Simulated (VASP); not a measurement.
# YB6 (Pm-3m) in VASP: a series of runs, part 2 of 2

VASP 6.6.1.

## (3) Single point, PBEsol

This run uses another cell than the first one, of 10.34 Å³/atom.

INCAR

```
PREC = Accurate
ENCUT = 520
EDIFF = 1E-6
ISMEAR = 1
SIGMA = 0.1
LREAL = False
LASPH = True
NELM = 60
ALGO = Normal
ISIF = 2
LWAVE = False
LCHARG = False
GGA = PS
NBANDS = 24
```

KPOINTS

```
regular mesh
0
Gamma
  7 7 7
```

POSCAR

```
YB6
1.0
    4.1671246279      0.0000000000      0.0000000000
    0.0000000000      4.1671246279      0.0000000000
    0.0000000000      0.0000000000      4.1671246279
Y B
1 6
Direct
    0.0000000000      0.0000000000      0.0000000000
    0.2070000000      0.5000000000      0.5000000000
    0.5000000000      0.2070000000      0.5000000000
    0.7930000000      0.5000000000      0.5000000000
    0.5000000000      0.7930000000      0.5000000000
    0.5000000000      0.5000000000      0.2070000000
    0.5000000000      0.5000000000      0.7930000000
```

Potentials or basis: VASP PAW PBE potentials, release 64 (Y_sv, B).

The run is started by

```
cat potpaw_PBE.64/Y_sv/POTCAR potpaw_PBE.64/B/POTCAR > POTCAR
mpirun -np 1 vasp_std > vasp.out
```

OUTCAR:

```text
PREC = Accurate
   ENCUT = 520
   EDIFF = 1E-6
   ISMEAR = 1
   LREAL = False
   LASPH = True
   NELM = 60
   ISIF = 2
   GGA = PS

 ion  position               nearest neighbor table
   1  0.000  0.000  0.000-   2 3.07   3 3.07   4 3.07   5 3.07   6 3.07   7 3.07   2 3.07   3 3.07
                             4 3.07   5 3.07   2 3.07   4 3.07   6 3.07   7 3.07   2 3.07   4 3.07
   2  0.207  0.500  0.500-   4 1.73   3 1.73   5 1.73   6 1.73   7 1.73   1 3.07   1 3.07   1 3.07
                             1 3.07
   3  0.500  0.207  0.500-   5 1.73   4 1.73   2 1.73   6 1.73   7 1.73   1 3.07   1 3.07   1 3.07
                             1 3.07
   4  0.793  0.500  0.500-   2 1.73   3 1.73   5 1.73   6 1.73   7 1.73   1 3.07   1 3.07   1 3.07
                             1 3.07
   5  0.500  0.793  0.500-   3 1.73   2 1.73   4 1.73   6 1.73   7 1.73   1 3.07   1 3.07   1 3.07
                             1 3.07
   6  0.500  0.500  0.207-   7 1.73   3 1.73   4 1.73   5 1.73   2 1.73   1 3.07   1 3.07   1 3.07
                             1 3.07
   7  0.500  0.500  0.793-   6 1.73   3 1.73   4 1.73   5 1.73   2 1.73   1 3.07   1 3.07   1 3.07
                             1 3.07

  LATTYP: Found a simple cubic cell.
 ALAT       =     4.1671246279

  Lattice vectors:

[... 192 lines left out ...]
  band No.  band energies     occupation
      1     -38.2052      2.00000
      2     -18.1354      2.00000
      3     -18.1354      2.00000
      4     -18.1354      2.00000
      5     -10.0445      2.00000
      6      -2.3992      2.00000
[... 529 lines left out ...]
     23      12.0637      0.00000
     24      12.0637      0.00000

------------------------ aborting loop because EDIFF is reached ----------------------------------------

  FORCE on cell =-STRESS in cart. coord.  units (eV):
  Direction    XX          YY          ZZ          XY          YZ          ZX
  --------------------------------------------------------------------------------------
  -------------------------------------------------------------------------------------
  Total       -3.5448608     -3.5448608     -3.5448608      0.0000000      0.0000000     -0.0000000
  in kB      -78.4874657    -78.4874657    -78.4874657      0.0000000      0.0000000     -0.0000000
  external PRESSURE =     -78.4874657 kB  Pullay stress =       0.0000000 kB

 VOLUME and BASIS-vectors are now :
 -----------------------------------------------------------------------------
  energy-cutoff  :      520.00
  volume of cell :       72.36
      direct lattice vectors                 reciprocal lattice vectors
     4.167124628  0.000000000  0.000000000     0.239973624  0.000000000  0.000000000
     0.000000000  4.167124628  0.000000000     0.000000000  0.239973624  0.000000000
     0.000000000  0.000000000  4.167124628     0.000000000  0.000000000  0.239973624

 POSITION                                       TOTAL-FORCE (eV/Angst)
 -----------------------------------------------------------------------------------
      0.00000      0.00000      0.00000        -0.000000     -0.000000      0.000000
      0.86259      2.08356      2.08356        -1.880566     -0.000000      0.000000
      2.08356      0.86259      2.08356        -0.000000     -1.880566      0.000000
      3.30453      2.08356      2.08356         1.880566      0.000000      0.000000
      2.08356      3.30453      2.08356         0.000000      1.880566      0.000000
      2.08356      2.08356      0.86259         0.000000      0.000000     -1.880566
      2.08356      2.08356      3.30453        -0.000000      0.000000      1.880566
 -----------------------------------------------------------------------------------
    total drift:                                0.000000     -0.000000     -0.000000

  FREE ENERGIE OF THE ION-ELECTRON SYSTEM (eV)
  ---------------------------------------------------
  free  energy   TOTEN  =       -51.5139754029 eV

  energy  without entropy=      -51.5105729484  energy(sigma->0) =      -51.51284125
```

stdout:

```text
POSCAR found type information on POSCAR Y B
 POSCAR found :  2 types and       7 ions
 scaLAPACK will be used
 -----------------------------------------------------------------------------
|                                                                             |
|                                                                             |
|     You enforced a specific xc type in the INCAR file but a different       |
|     I HOPE YOU KNOW WHAT YOU ARE DOING!                                     |
|                                                                             |
 -----------------------------------------------------------------------------

 LDA part: xc-table for (Slater+PW92), standard interpolation
 POSCAR, INCAR and KPOINTS ok, starting setup
 FFT: planning ... GRIDC
 FFT: planning ... GRID_SOFT
 FFT: planning ... GRID
 WAVECAR not read
 entering main loop
```

Wall time 38 s (1 thread of Intel Xeon 8259CL, shared host); peak memory 0.2 GiB.

What came out:

```
Free energy            : -51.5140 eV
Pressure               : -7.8 GPa
Largest force          : 1.881 eV/Å
Band gap on the k mesh : zero (an odd number of electrons rules out a gap without spin polarisation)
```

Forces on the atoms (eV/Å):
```
Y    0.000  0.000  0.000
B   -1.881  0.000  0.000
B    0.000 -1.881  0.000
B    1.881  0.000  0.000
B    0.000  1.881  0.000
B    0.000  0.000 -1.881
B    0.000  0.000  1.881
```

Caveat: the cell stands under tension; the PAW data sets were made with another functional, which shifts forces and pressure a little.

## (4) Single point, PBEsol

This run uses another cell than the first one, of 10.54 Å³/atom.

INCAR

```
PREC = Accurate ; ENCUT = 520
EDIFF = 1E-6 ; ISMEAR = 1
SIGMA = 0.1 ; LREAL = F
LASPH = T ; NELM = 100
ALGO = Normal ; ISIF = 2
LWAVE = F ; LCHARG = T
GGA = PS ; LELF = T
LVHAR = T ; NBANDS = 24
```

KPOINTS is that of step 3.

Changes to POSCAR since step 3:

```diff
@@ -2,5 +2,5 @@
 1.0
-    4.1671246279      0.0000000000      0.0000000000
-    0.0000000000      4.1671246279      0.0000000000
-    0.0000000000      0.0000000000      4.1671246279
+    4.1936675386      0.0000000000      0.0000000000
+    0.0000000000      4.1936675386      0.0000000000
+    0.0000000000      0.0000000000      4.1936675386
 Y B
```

The run is started by

```
cat potpaw_PBE.64/Y_sv/POTCAR potpaw_PBE.64/B/POTCAR > POTCAR
mpirun -np 1 vasp_std > vasp.out
```

Run time: 47 s. Hardware: 1 thread of Intel Xeon 8259CL, shared host; peak memory 0.2 GiB.

Results (log left out):

```
Free energy            : -51.4346 eV
Pressure               : -10.6 GPa
Largest force          : 1.720 eV/Å
Band gap on the k mesh : zero (an odd number of electrons rules out a gap without spin polarisation)
```

Forces in eV/Å, atoms in the order of the input:
```
Y    0.000  0.000  0.000
B   -1.720  0.000  0.000
B    0.000 -1.720  0.000
B    1.720  0.000  0.000
B    0.000  1.720  0.000
B    0.000  0.000 -1.720
B    0.000  0.000  1.720
```

Levels at points of the mesh, in eV from the Fermi level:
| k point | band 11 | band 12 | band 13 | band 14 | band 15 | band 16 | band 17 | band 18 |
| --- | --- | --- | --- | --- | --- | --- | --- | --- |
| (0.00, 0.00, 0.00) | -6.66 | -2.26 | -2.26 | -2.26 | 0.87 | 0.87 | 1.32 | 1.32 |

Caveat: the cell stands under tension; the PAW data sets were made with another functional, which shifts forces and pressure a little.

## (5) The runs side by side

```csv
cell,gap on the mesh (eV),pressure (GPa),largest force (eV/Å)
"a = 4.140 Å, 7 atoms",none,-4.9,2.05
"a = 4.167 Å, 7 atoms",none,-7.8,1.88
"a = 4.194 Å, 7 atoms",none,-10.6,1.72
```

Alike in all rows: task single point; level PBEsol; potentials or basis VASP PAW PBE potentials, release 64 (Y_sv, B); no spin polarisation; k mesh 7 × 7 × 7; cutoff (eV) 520; smearing methfessel-paxton 0.1 eV.

Caveats: the cell stands under tension; the PAW data sets were made with another functional, which shifts forces and pressure a little.

Total energies depend on the potentials used, so only differences within one code and one set of settings carry meaning.
